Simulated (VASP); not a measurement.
# Cu3Pt (Pm-3m) in VASP: further runs, part 2 of 2

VASP 6.6.1.

**4. Single point, r2SCAN**

This run uses another cell than the first one, of 11.75 Å³/atom, 0.940 times its volume.

Contents of POSCAR:

```
Cu3Pt
1.0
    3.6084414845      0.0000000000      0.0000000000
    0.0000000000      3.6084414845      0.0000000000
    0.0000000000      0.0000000000      3.6084414845
Cu Pt
3 1
Direct
    0.0000000000      0.5000000000      0.5000000000
    0.5000000000      0.0000000000      0.5000000000
    0.5000000000      0.5000000000      0.0000000000
    0.0000000000      0.0000000000      0.0000000000
```

Contents of INCAR.step1:

```
SYSTEM = Cu3Pt
  ALGO = Normal
  EDIFF = 1E-4
  ENCUT = 520
  GGA = PE
  ISMEAR = 0
  LASPH = .True.
  LCHARG = .False.
  LREAL = .False.
  LWAVE = .True.
  NBANDS = 30
  NELM = 100
  PREC = Accurate
  SIGMA = 0.1
```

Contents of INCAR.step2:

```
SYSTEM = Cu3Pt
  ALGO = Normal
  EDIFF = 1E-6
  ENCUT = 520
  ISIF = 2
  ISMEAR = 0
  ISTART = 1
  LASPH = .True.
  LCHARG = .False.
  LMIXTAU = .True.
  LREAL = .False.
  LWAVE = .False.
  METAGGA = R2SCAN
  NBANDS = 30
  NELM = 100
  PREC = Accurate
  SIGMA = 0.1
```

Contents of KPOINTS:

```
k-points
0
Gamma
  12 12 12
  0 0 0
```

Potentials or basis: VASP PAW PBE potentials, release 64 (Cu, Pt).

Launch:

```
$ cat potpaw_PBE.64/Cu/POTCAR potpaw_PBE.64/Pt/POTCAR > POTCAR
$ cp INCAR.step1 INCAR
$ mpirun -np 1 vasp_std > vasp.out
$ cp INCAR.step2 INCAR
$ mpirun -np 1 vasp_std > vasp.out
```

OUTCAR:

```text
SYSTEM = Cu3Pt
   EDIFF = 1E-6
   ENCUT = 520
   ISIF = 2
   ISMEAR = 0
   ISTART = 1
   LASPH = .True.
   LREAL = .False.
   METAGGA = R2SCAN
   NELM = 100
   PREC = Accurate

 ion  position               nearest neighbor table
   1  0.000  0.500  0.500-   2 2.55   3 2.55   4 2.55   3 2.55   4 2.55   2 2.55   4 2.55   4 2.55
                             2 2.55   3 2.55   3 2.55   2 2.55
   2  0.500  0.000  0.500-   1 2.55   3 2.55   4 2.55   3 2.55   4 2.55   1 2.55   3 2.55   3 2.55
                             1 2.55   4 2.55   4 2.55   1 2.55
   3  0.500  0.500  0.000-   1 2.55   2 2.55   4 2.55   1 2.55   2 2.55   2 2.55   4 2.55   2 2.55
                             1 2.55   4 2.55   1 2.55   4 2.55
   4  0.000  0.000  0.000-   1 2.55   2 2.55   3 2.55   1 2.55   2 2.55   1 2.55   3 2.55   1 2.55
                             2 2.55   3 2.55   2 2.55   3 2.55

  LATTYP: Found a simple cubic cell.
 ALAT       =     3.6084414845

  Lattice vectors:

 A1 = (   3.6084414845,   0.0000000000,   0.0000000000)
 A2 = (   0.0000000000,   3.6084414845,   0.0000000000)
 A3 = (   0.0000000000,   0.0000000000,   3.6084414845)

Analysis of symmetry for initial positions (statically):
=====================================================================
 Subroutine PRICEL returns:
 Original cell was already a primitive cell.

 Routine SETGRP: Setting up the symmetry group for a
 simple cubic supercell.

 Subroutine GETGRP returns: Found 48 space group operations
 (whereof 48 operations were pure point group operations)
 out of a pool of 48 trial point group operations.

The static configuration has the point symmetry O_h .

Analysis of symmetry for dynamics (positions and initial velocities):
=====================================================================
 Subroutine PRICEL returns:
 Original cell was already a primitive cell.

[... 124 lines left out ...]
   EMIN   =  10.00;   EMAX   =-10.00  energy-range for DOS
   EFERMI =   0.00;   METHOD = LEGACY
   ISMEAR =     0;   SIGMA  =   0.10  broadening in eV -4-tet -1-fermi 0-gaus
   EFERMI_NEDOS =   21; number of points for ismear=-14 and -15
   IALGO  =     38    algorithm
   IMIX   =      4    mixing-type and parameters
     AMIX     =   0.40;   BMIX     =  1.00
     AMIX_MAG =   1.60;   BMIX_MAG =  1.00
  volume/ion in A,a.u.               =      11.75        79.27
  Fermi-wavevector in a.u.,A,eV,Ry     =   1.589442  3.003610 34.372745  2.526325
  Thomas-Fermi vector in A             =   2.688291
   LORBIT       =      0    0 simple, 1 ext, 2 COOP (PROOUT), +10 PAW based schemes
   METAGGA = R2SCAN    functional components
   LHFCALC =     F    Hartree Fock is set to
   AEXX    =    0.0000 exact exchange contribution
   IVDW    =     0    specifies the selected vdW correction
   LEPSILON=     F    determine dielectric tensor
   LRPA    =     F    only Hartree local field effects (RPA)
 non-spin polarized calculation
 Gauss-broadening in eV      SIGMA  =   0.10
  energy-cutoff  :      520.00
  volume of cell :       46.98
 maximum number of plane-waves:      1328
 NGX is ok and might be reduce to    28
   NGX = 13   NGY = 13   NGZ = 13

 number of electron      42.9999914 magnetization

 Free energy of the ion-electron system (eV)
  ---------------------------------------------------
  ext. energy  EPLUGINS =         0.00000000
  ---------------------------------------------------
  free energy    TOTEN  =       -84.49187637 eV

  energy without entropy =      -84.48538380  energy(sigma->0) =      -84.48863008

 E-fermi :   9.1639     XC(G=0): -14.4655

 val. band max:        9.1478476887   @ k =   0.5000   0.5000   0.0000
 cond. band min:       9.1708686863   @ k =   0.4167   0.3333   0.0833
 fundamental gap:      0.0230209976
 Fermi energy:         9.1639487195

 k-point     1 :       0.0000    0.0000    0.0000
  band No.  band energies     occupation
      1      -1.0004      2.00000
      2       2.9158      2.00000
      3       2.9158      2.00000
      4       3.9088      2.00000
      5       3.9088      2.00000
      6       3.9088      2.00000
[... 781 lines left out ...]
     29      22.6612      0.00000
     30      23.1263      0.00000

 [... further k-points ...]
[... 5 lines left out ...]
  --------------------------------------------------------------------------------------
  -------------------------------------------------------------------------------------
  Total        4.3168682      4.3168682      4.3168682      0.0000000      0.0000000     -0.0000000
  in kB      147.2042581    147.2042581    147.2042581      0.0000000      0.0000000     -0.0000000
  external PRESSURE =     147.2042581 kB  Pullay stress =       0.0000000 kB

 VOLUME and BASIS-vectors are now :
 -----------------------------------------------------------------------------
  energy-cutoff  :      520.00
  volume of cell :       46.98
      direct lattice vectors                 reciprocal lattice vectors
     3.608441485  0.000000000  0.000000000     0.277127952  0.000000000  0.000000000
     0.000000000  3.608441485  0.000000000     0.000000000  0.277127952  0.000000000
     0.000000000  0.000000000  3.608441485     0.000000000  0.000000000  0.277127952

 POSITION                                       TOTAL-FORCE (eV/Angst)
 -----------------------------------------------------------------------------------
      0.00000      1.80422      1.80422         0.000000      0.000000      0.000000
      1.80422      0.00000      1.80422         0.000000      0.000000      0.000000
      1.80422      1.80422      0.00000         0.000000      0.000000      0.000000
      0.00000      0.00000      0.00000         0.000000      0.000000      0.000000
 -----------------------------------------------------------------------------------
    total drift:                                0.000000      0.000000      0.000000

  FREE ENERGIE OF THE ION-ELECTRON SYSTEM (eV)
  ---------------------------------------------------
  free  energy   TOTEN  =       -84.4918763652 eV

  energy  without entropy=      -84.4853837979  energy(sigma->0) =      -84.48863008
```

OUTCAR.step1:

```text
SYSTEM = Cu3Pt
   EDIFF = 1E-4
   ENCUT = 520
   GGA = PE
   ISMEAR = 0
[... 1026 lines left out ...]
      0.00000      1.80422      1.80422         0.000000      0.000000      0.000000
      1.80422      0.00000      1.80422         0.000000      0.000000      0.000000
      1.80422      1.80422      0.00000         0.000000      0.000000      0.000000
      0.00000      0.00000      0.00000         0.000000      0.000000      0.000000
 -----------------------------------------------------------------------------------
    total drift:                                0.000000      0.000000      0.000000

  FREE ENERGIE OF THE ION-ELECTRON SYSTEM (eV)
  ---------------------------------------------------
  free  energy   TOTEN  =       -17.5471699279 eV

  energy  without entropy=      -17.5402195973  energy(sigma->0) =      -17.54369476
```

Wall time 5.5 min (1 thread of Intel Xeon Platinum 8259CL at 2.50GHz (Skylake/Cascade Lake), shared host); peak memory 0.24 GiB.

What came out:

```
Free energy            : -84.4919 eV
Pressure               : 14.7 GPa
Band gap on the k mesh : none (metal or under the smearing width)
```

Levels at points of the mesh, in eV from the Fermi level:
```
           k point  band 20  band 21  band 22  band 23  band 24  band 25
(0.00, 0.00, 0.00)    -0.05    -0.05     2.00     2.00     2.00     8.05
(0.50, 0.00, 0.00)    -1.35    -1.24    -0.11     7.35     7.35     8.42
(0.50, 0.50, 0.00)    -1.69    -0.02    -0.02     1.02     2.07     9.96
(0.50, 0.50, 0.50)    -0.53    -0.53    -0.52    -0.52    -0.52     4.40
```

Caveat: the PAW data sets were made with another functional, which shifts forces and pressure a little.
